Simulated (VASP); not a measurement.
# WS2 (Tungstenite) with r2SCAN: from relaxation to properties

What structure and properties does r2SCAN give WS2 (Tungstenite), and how near are they to the measured ones? The steps: first try, full relaxation (r2SCAN), second relaxation, single point with fields (r2SCAN), bands along the symmetry lines (r2SCAN), total and projected DOS (r2SCAN), vibrations at Γ (r2SCAN), independent-particle dielectric function (r2SCAN) and band structure (r2SCAN + SOC). Left out of this account: 1 further run (core levels: core levels are not valid at this level). The start is a cell from a database of measured crystal structures.

Calculated with VASP 6.6.1; r2SCAN; plane waves and PAW (W, S), in the first sound run; inputs show where later runs differ.

Experimental background.

For WS2, 2H (bulk), “Extraordinary room-temperature photoluminescence in WS2 monolayers” (2012, arxiv:1208.1325) quotes earlier work: lattice constant a 3.1532 Å [literature value]; lattice constant c 12.323 Å [literature value]; Raman mode (A1g (out-of-plane)) 421 cm⁻¹ at 300 K [bulk reference value quoted for comparison, source not stated].

The database entry behind the starting cell differs from later determinations by our own check (an axis about 1.4 % long against later determinations), so it need not match the best structure at ambient conditions.

### 1. Starting point

Before any relaxation, the start is as follows. The structure is hexagonal, space group P6_3/mmc (No. 194). The conventional cell has a = 3.180 Å, b = 3.180 Å, c = 12.500 Å, α = 90.00°, β = 90.00°, γ = 120.00°. Nearest to W lie 6 S at 2.41 Å. Nearest to S lie 3 W at 2.41 Å. Farther neighbours and most contacts between anions are not listed.

As a file:

```cif
data_structure
_symmetry_space_group_name_H-M 'P 1'
_symmetry_Int_Tables_number 1
_cell_length_a 3.1800
_cell_length_b 3.1800
_cell_length_c 12.5000
_cell_angle_alpha 90.000
_cell_angle_beta 90.000
_cell_angle_gamma 120.000
_cell_volume 109.47
loop_
_atom_site_label
_atom_site_type_symbol
_atom_site_fract_x
_atom_site_fract_y
_atom_site_fract_z
_atom_site_occupancy
W1 W 0.33333 0.66667 0.25000 1
W2 W 0.66667 0.33333 0.75000 1
S3 S 0.33333 0.66667 0.62500 1
S4 S 0.66667 0.33333 0.12500 1
S5 S 0.33333 0.66667 0.87500 1
S6 S 0.66667 0.33333 0.37500 1
```

### 2. First try

This run is made with a changed input; what comes of it follows.

File INCAR:

```
SYSTEM = WS2
PREC = Accurate
ENCUT = 400
EDIFF = 1E-06
NELM = 71
ISMEAR = 0
SIGMA = 0.05
LREAL = .FALSE.
ALGO = Normal
METAGGA = R2SCAN
LASPH = .TRUE.
NBANDS = 24
LORBIT = 11
LWAVE = .FALSE.
LCHARG = .FALSE.
KPAR = 4
IBRION = 1
NSW = 30
ISIF = 3
EDIFFG = -0.01
POTIM = 5
```

File POSCAR:

```
WS2
1.0
    3.1800000000      0.0000000000      0.0000000000
   -1.5900000000      2.7539607840      0.0000000000
    0.0000000000      0.0000000000     12.5000000000
W S
2 4
Direct
    0.3333333333      0.6666666667      0.2500000000
    0.6666666667      0.3333333333      0.7500000000
    0.3333333333      0.6666666667      0.6250000000
    0.6666666667      0.3333333333      0.1250000000
    0.3333333333      0.6666666667      0.8750000000
    0.6666666667      0.3333333333      0.3750000000
```

File KPOINTS:

```
Automatic mesh
0
Gamma
8 8 2
0 0 0
```

PAW data sets: W and S (PBE family, release 64).

Command:

```bash
mpirun -np 4 vasp_std
```

Output:

```text
[banner, memory and clock lines left out]
running    4 mpi-ranks, on    1 nodes
[...]
|                                                                             |
|               ----> ADVICE to this user running VASP <----                  |
|                                                                             |
|     You enforced a specific xc type in the INCAR file but a different       |
|     [... a line on the potential file left out ...]
|     I HOPE YOU KNOW WHAT YOU ARE DOING!                                     |
|                                                                             |

 LDA part: xc-table for (None), standard interpolation
 POSCAR, INCAR and KPOINTS ok, starting setup
[...]
entering main loop
       N       E                     dE             d eps       ncg     rms          rms(c)
DAV:   1     0.654870902597E+02    0.65487E+02   -0.14388E+04   960   0.111E+03
DAV:   2    -0.135417902618E+03   -0.20090E+03   -0.19407E+03  1344   0.258E+02
DAV:   3    -0.146913624123E+03   -0.11496E+02   -0.11422E+02  1288   0.618E+01
DAV:   4    -0.147160223591E+03   -0.24660E+00   -0.24598E+00  1328   0.102E+01
[...]
DAV:  12    -0.140331319776E+03   -0.91755E-04   -0.39697E-04  1272   0.125E-01    0.449E-02
DAV:  13    -0.140331324998E+03   -0.52214E-05   -0.52832E-05  1240   0.511E-02    0.479E-02
DAV:  14    -0.140331324712E+03    0.28553E-06   -0.24879E-06  1024   0.110E-02
   1 F= -.14033132E+03 E0= -.14033132E+03  d E =-.140331E+03
[... from here on, the cycles between the ionic steps are left out ...]
   2 F= -.13911955E+03 E0= -.13911955E+03  d E =0.121178E+01
   3 F= -.13981759E+03 E0= -.13981759E+03  d E =-.698040E+00
   4 F= -.13925500E+03 E0= -.13925442E+03  d E =0.562590E+00
[...]
hard stop encountered!  aborting job ...
[...]
|     The electronic self-consistency was not achieved in the given           |
[...]
soft stop encountered!  aborting job ...
   5 F= -.13931456E+03 E0= -.13931455E+03  d E =-.162938E-04
 deleting file STOPCAR
```

Elapsed: 4.3 min, on 4 MPI ranks of AMD EPYC 7R43, shared host; peak memory 0.85 GiB.

The logs omit lines about the potential files and the build; timing stands in the text.

The run was stopped at its time limit, by a STOPCAR file.

By then 4 ionic steps had been finished.

The fault in the input: ionic step far too long (POTIM = 5.0 and IBRION = 1). Lower POTIM, or use IBRION = 2.

### 3. Full relaxation (r2SCAN)

The start need not lie at this functional's minimum. ISIF = 3 frees volume, shape and positions, and EDIFFG sets the threshold on forces and stress at which the search stops.

INCAR: that of step 2 with these lines changed.

```diff
@@ -4,3 +4,3 @@
 EDIFF = 1E-06
-NELM = 71
+NELM = 100
 ISMEAR = 0
@@ -16,6 +16,5 @@
 KPAR = 4
-IBRION = 1
-NSW = 30
+IBRION = 2
+NSW = 60
 ISIF = 3
 EDIFFG = -0.01
-POTIM = 5
```

POSCAR is that of step 2.

KPOINTS is that of step 2.

Command:

```bash
mpirun -np 4 vasp_std
```

Output:

```text
[banner, memory and clock lines left out]
running    4 mpi-ranks, on    1 nodes
 distrk:  each k-point on    1 cores,    4 groups
 distr:  one band on    1 cores,    1 groups

 POSCAR found type information on POSCAR W S
 POSCAR found :  2 types and       6 ions
 [... a notice as in an earlier step ...]

 LDA part: xc-table for (None), standard interpolation
 POSCAR, INCAR and KPOINTS ok, starting setup
 FFT: planning ... GRIDC
 FFT: planning ... GRID_SOFT
 FFT: planning ... GRID
 WAVECAR not read
 entering main loop
       N       E                     dE             d eps       ncg     rms          rms(c)
[... 14 cycles as in an earlier step ...]
   1 F= -.14033132E+03 E0= -.14033132E+03  d E =-.140331E+03
 curvature:   0.00 expect dE= 0.000E+00 dE for cont linesearch  0.000E+00
 trial: gam= 0.00000 g(F)=  0.604E-02 g(S)=  0.362E-02 ort = 0.000E+00 (trialstep = 0.100E+01)
 search vector abs. value=  0.966E-02
 bond charge predicted
       N       E                     dE             d eps       ncg     rms          rms(c)
DAV:   1    -0.140329802200E+03    0.15228E-02   -0.54251E-01  1008   0.395E+00    0.943E-01
DAV:   2    -0.140330604901E+03   -0.80270E-03   -0.39282E-02  1184   0.140E+00    0.103E+00
DAV:   3    -0.140330340237E+03    0.26466E-03   -0.13666E-03  1168   0.224E-01    0.834E-01
DAV:   4    -0.140329690198E+03    0.65004E-03   -0.17005E-03  1184   0.225E-01    0.216E-01
DAV:   5    -0.140329665971E+03    0.24228E-04   -0.15943E-04  1232   0.743E-02    0.162E-01
DAV:   6    -0.140329664097E+03    0.18739E-05   -0.14995E-05  1240   0.245E-02    0.124E-01
DAV:   7    -0.140329657763E+03    0.63338E-05   -0.85109E-05  1192   0.463E-02    0.190E-02
DAV:   8    -0.140329658078E+03   -0.31495E-06   -0.87472E-06  1192   0.175E-02
   2 F= -.14032966E+03 E0= -.14032966E+03  d E =0.166663E-02
[... from here on, the cycles between the ionic steps are left out ...]
   3 F= -.14033342E+03 E0= -.14033342E+03  d E =-.209772E-02
   4 F= -.14033703E+03 E0= -.14033703E+03  d E =-.360717E-02
   5 F= -.14034391E+03 E0= -.14034391E+03  d E =-.104871E-01
   6 F= -.14034348E+03 E0= -.14034348E+03  d E =-.100604E-01
   7 F= -.14034588E+03 E0= -.14034588E+03  d E =-.124623E-01
   8 F= -.14034872E+03 E0= -.14034872E+03  d E =-.283263E-02
   9 F= -.14034986E+03 E0= -.14034986E+03  d E =-.397064E-02
  10 F= -.14035031E+03 E0= -.14035031E+03  d E =-.451291E-03
  11 F= -.14035049E+03 E0= -.14035049E+03  d E =-.638113E-03
  12 F= -.14035049E+03 E0= -.14035049E+03  d E =-.637522E-03
 curvature:  -0.49 expect dE=-0.729E-04 dE for cont linesearch -0.186E-06
 ZBRENT: accuracy reached
 trial: gam=-0.04290 g(F)=  0.126E-05 g(S)=  0.148E-03 ort = 0.663E-04 (trialstep = 0.475E+00)
 search vector abs. value=  0.165E-03
 bond charge predicted
       N       E                     dE             d eps       ncg     rms          rms(c)
DAV:   1    -0.140350573142E+03   -0.80429E-04   -0.20390E-03   992   0.253E-01    0.594E-02
DAV:   2    -0.140350541648E+03    0.31494E-04   -0.13578E-04  1256   0.724E-02    0.434E-02
DAV:   3    -0.140350536219E+03    0.54289E-05   -0.18399E-05  1216   0.282E-02    0.171E-02
DAV:   4    -0.140350535646E+03    0.57237E-06   -0.81334E-06  1088   0.149E-02
  13 F= -.14035054E+03 E0= -.14035054E+03  d E =-.427300E-04
 trial-energy change:   -0.000043  1 .order   -0.000042   -0.000069   -0.000015
 step:   0.6071(harm=  0.6071)  dis= 0.00023  next Energy=  -140.350537 (dE=-0.443E-04)
 reached required accuracy - stopping structural energy minimisation
```

Elapsed: 9.1 min, on 4 MPI ranks; peak memory 0.86 GiB; 36 min of CPU time.

Parts of OUTCAR (step 3):

```text
ion  position               nearest neighbor table
   1  0.333  0.667  0.250-   4 2.41   6 2.41   4 2.41   6 2.41   4 2.41   6 2.41
   2  0.667  0.333  0.750-   3 2.41   5 2.41   3 2.41   5 2.41   3 2.41   5 2.41
   3  0.333  0.667  0.625-   2 2.41   2 2.41   2 2.41
   4  0.667  0.333  0.125-   1 2.41   1 2.41   1 2.41
   5  0.333  0.667  0.875-   2 2.41   2 2.41   2 2.41
   6  0.667  0.333  0.375-   1 2.41   1 2.41   1 2.41

  LATTYP: Found a hexagonal cell.
 ALAT       =     3.1800000000
 C/A-ratio  =     3.9308176101

 Subroutine GETGRP returns: Found 24 space group operations
 (whereof 12 operations were pure point group operations)

The static configuration has the point symmetry D_3d.
 The point group associated with its full space group is D_6h.

 Found     20 irreducible k-points:

   k-points           NKPTS =     20   k-points in BZ     NKDIM =     20   number of bands    NBANDS=     24

   dimension x,y,z NGX =    24 NGY =   24 NGZ =   84
   dimension x,y,z NGXF=    48 NGYF=   48 NGZF=  168

   ENCUT  =  400.0 eV  29.40 Ry    5.42 a.u.   5.19  5.19 20.38*2*pi/ulx,y,z

   NELECT =      36.0000    total number of electrons

 k-points in reciprocal lattice and weights: Automatic mesh
   0.00000000  0.00000000  0.00000000       0.008
   0.12500000  0.00000000  0.00000000       0.047
   0.25000000  0.00000000  0.00000000       0.047
   0.37500000  0.00000000  0.00000000       0.047
   0.50000000  0.00000000  0.00000000       0.023
   0.12500000  0.12500000  0.00000000       0.047
   0.25000000  0.12500000  0.00000000       0.094
   0.37500000  0.12500000  0.00000000       0.094
   0.25000000  0.25000000  0.00000000       0.047
[...]
0.25000000  0.25000000  0.50000000       0.047
   0.37500000  0.25000000  0.50000000       0.047

 average (electrostatic) potential at core
       1 -46.4326       2 -46.4326       3 -89.4841       4 -89.4841       5 -89.4841
       6 -89.4841

 E-fermi :   5.6475

 k-point     1 :       0.0000    0.0000    0.0000
  band No.  band energies     occupation
    ...
     14       3.1132      2.00000
     15       3.1132      2.00000
     16       3.5650      2.00000
     17       4.4519      2.00000
     18       5.3987      2.00000
     19       7.9549      0.00000
     20       7.9549      0.00000
     21       7.9619      0.00000
     22       7.9619      0.00000
     23       8.0724      0.00000
    ...

 k-point     2 :       0.1250    0.0000    0.0000
  band No.  band energies     occupation
    ...
     14       2.7304      2.00000
     15       3.1730      2.00000
     16       3.8811      2.00000
     17       4.4115      2.00000
     18       4.9869      2.00000
     19       7.5166      0.00000
     20       7.8166      0.00000
     21       7.8383      0.00000
     22       7.8804      0.00000
     23       7.9477      0.00000
    ...

 k-point     3 :       0.2500    0.0000    0.0000
  band No.  band energies     occupation
    ...
     14       2.7065      2.00000
     15       2.8712      2.00000
     16       3.4596      2.00000
     17       3.9315      2.00000
     18       4.0243      2.00000
     19       7.0741      0.00000
     20       7.5248      0.00000
     21       7.6413      0.00000
     22       7.8408      0.00000
     23       8.1403      0.00000
    ...

  Total       -0.0167804     -0.0167804      0.0376585      0.0000000      0.0000000      0.0000000
  in kB       -0.2372890     -0.2372890      0.5325218      0.0000000      0.0000000      0.0000000
  external PRESSURE =       0.0193146 kB  Pullay stress =       0.0000000 kB

  energy-cutoff  :      400.00
  volume of cell :      113.30
      direct lattice vectors                 reciprocal lattice vectors
     3.175795417  0.000000000  0.000000000     0.314881744  0.181797060 -0.000000000
    -1.587897709  2.750319508  0.000000000    -0.000000000  0.363594120  0.000000000
     0.000000000 -0.000000000 12.971801512    -0.000000000 -0.000000000  0.077090295

 POSITION                                       TOTAL-FORCE (eV/Angst)
 -----------------------------------------------------------------------------------
     -0.00000      1.83355      3.24295         0.000000      0.000000      0.000000
      1.58790      0.91677      9.72885         0.000000      0.000000      0.000000
     -0.00000      1.83355      8.17046        -0.000000      0.000000      0.001016
      1.58790      0.91677      1.68456        -0.000000     -0.000000      0.001016
     -0.00000      1.83355     11.28725         0.000000      0.000000     -0.001016
      1.58790      0.91677      4.80134        -0.000000      0.000000     -0.001016
 -----------------------------------------------------------------------------------
    total drift:                               -0.000000      0.000000     -0.000000

  FREE ENERGIE OF THE ION-ELECTRON SYSTEM (eV)
  ---------------------------------------------------
  free  energy   TOTEN  =      -140.3505356463 eV

  energy  without entropy=     -140.3505356463  energy(sigma->0) =     -140.35053565

 reached required accuracy - stopping structural energy minimisation

 total charge
# of ion       s       p       d       tot
------------------------------------------
    1        0.545   0.719   4.264   5.528
    2        0.545   0.719   4.264   5.528
    3        1.351   2.384   0.000   3.735
    4        1.351   2.384   0.000   3.735
    5        1.351   2.384   0.000   3.735
    6        1.351   2.384   0.000   3.735
--------------------------------------------------
tot          6.492  10.975   8.527  25.995

[... 3 further parts left out ...]
```

CONTCAR:

```
WS2
   1.00000000000000
     3.1757954170448994    0.0000000000000000    0.0000000000000000
    -1.5878977085224497    2.7503195083487086    0.0000000000000000
     0.0000000000000000   -0.0000000000000000   12.9718015124237880
  W               S
     2     4
Direct
     0.3333333332999970    0.6666666667000030    0.2500000000000000
     0.6666666667000030    0.3333333332999970    0.7500000000000000
     0.3333333332999970    0.6666666667000030    0.6298629520525379
     0.6666666667000030    0.3333333332999970    0.1298629520525380
     0.3333333332999970    0.6666666667000030    0.8701370479474621
     0.6666666667000030    0.3333333332999970    0.3701370479474620
```

The gap is read on the k-mesh alone, so it is an upper bound where the band edges lie off the mesh. The bonds form layers, held to each other by dispersion, which r2SCAN holds only at short range, so the spacing between them may come out too wide. The PAW data sets were made with PBE, which is usual practice but a small mismatch for other functionals. The data set W keeps the semicore shell frozen, which is cheaper and a little less accurate. The run keeps the 24 symmetry operations of its start, so it cannot find a distortion of lower symmetry.

Relaxation path:

| step | energy less that of the first step (eV) | largest force (eV/Å) | pressure (GPa) | volume (Å³) |
| --- | --- | --- | --- | --- |
| 1 | 0.0000 | 0.1769 | -0.51 | 109.47 |
| 2 | 0.0017 | 0.1261 | 1.82 | 108.55 |
| 3 | -0.0021 | 0.0478 | 0.48 | 109.07 |
| 4 | -0.0057 | 0.0537 | 0.48 | 109.45 |
| 5 | -0.0126 | 0.0689 | 0.46 | 110.55 |
| 6 | -0.0122 | 0.0930 | 0.62 | 112.74 |
| 7 | -0.0146 | 0.0736 | 0.55 | 111.64 |
| 8 | -0.0174 | 0.0767 | 0.12 | 112.38 |
| 9 | -0.0185 | 0.0834 | -0.45 | 113.35 |
| 10 | -0.0190 | 0.0443 | 0.14 | 113.38 |
| 11 | -0.0192 | 0.0015 | -0.06 | 113.37 |
| 12 | -0.0192 | 0.0026 | -0.08 | 113.37 |
| 13 | -0.0192 | 0.0010 | 0.00 | 113.30 |

| conventional cell, symmetrised | before | after | change |
| --- | --- | --- | --- |
| a (Å) | 3.180 | 3.176 | -0.1 % |
| b (Å) | 3.180 | 3.176 | -0.1 % |
| c (Å) | 12.500 | 12.972 | +3.8 % |
| volume (Å³/atom) | 18.24 | 18.88 | +3.5 % |

The atoms that moved most (Å, as changes of fractional coordinates times the final cell):

| atom | dx | dy | dz | length |
| --- | --- | --- | --- | --- |
| S3 | 0.000 | 0.000 | 0.063 | 0.063 |
| S5 | 0.000 | 0.000 | -0.063 | 0.063 |
| S4 | 0.000 | 0.000 | 0.063 | 0.063 |
| S6 | 0.000 | 0.000 | -0.063 | 0.063 |

Final coordinates:

```cif
data_structure
_symmetry_space_group_name_H-M 'P 1'
_symmetry_Int_Tables_number 1
_cell_length_a 3.1758
_cell_length_b 3.1758
_cell_length_c 12.9718
_cell_angle_alpha 90.000
_cell_angle_beta 90.000
_cell_angle_gamma 120.000
_cell_volume 113.30
loop_
_atom_site_label
_atom_site_type_symbol
_atom_site_fract_x
_atom_site_fract_y
_atom_site_fract_z
_atom_site_occupancy
W1 W 0.33333 0.66667 0.25000 1
W2 W 0.66667 0.33333 0.75000 1
S3 S 0.33333 0.66667 0.62986 1
S4 S 0.66667 0.33333 0.12986 1
S5 S 0.33333 0.66667 0.87014 1
S6 S 0.66667 0.33333 0.37014 1
```

Numbers from this step:

```
electrons                       : 36
bands                           : 24
irreducible k-points            : 20
symmetry operations             : 24
free energy (TOTEN)             : -140.3505 eV
Fermi energy                    : 5.647 eV
pressure                        : 0.001931 GPa
metallic                        : no
valence top at k                : 0, 0, 0
conduction bottom at k          : 0.25, 0.125, 0
least direct gap at k           : 0.375, 0.25, 0
SCF cycles over all ionic steps : 99
gap on the k-mesh               : 1.500 eV
least direct gap on the k-mesh  : 2.342 eV
```

It ends with a largest force of 0.001 eV/Å and a pressure of 0.00 GPa. The volume lies +3.5 % from that of the database's start.

[end of part 1 of 6]

[Lines on the potential files, build, host, timing and source positions are cut from VASP's logs without a mark.]

[Logs are printed without paths, hosts, clocks, repeated set-up lines and the standing remarks that a program may print on its own settings, such as how far it seeks lower states.]

[Hosts, paths, dates, database ids (printed as entryN), source tags and the programs' standing remarks are cut or masked in the printed files.]

[A measured line is paired with the nearest computed mode of its activity, which favours agreement.]

[In band tables of VASP the shares of atoms and orbitals are scaled to a sum of 1 inside the atoms' spheres.]
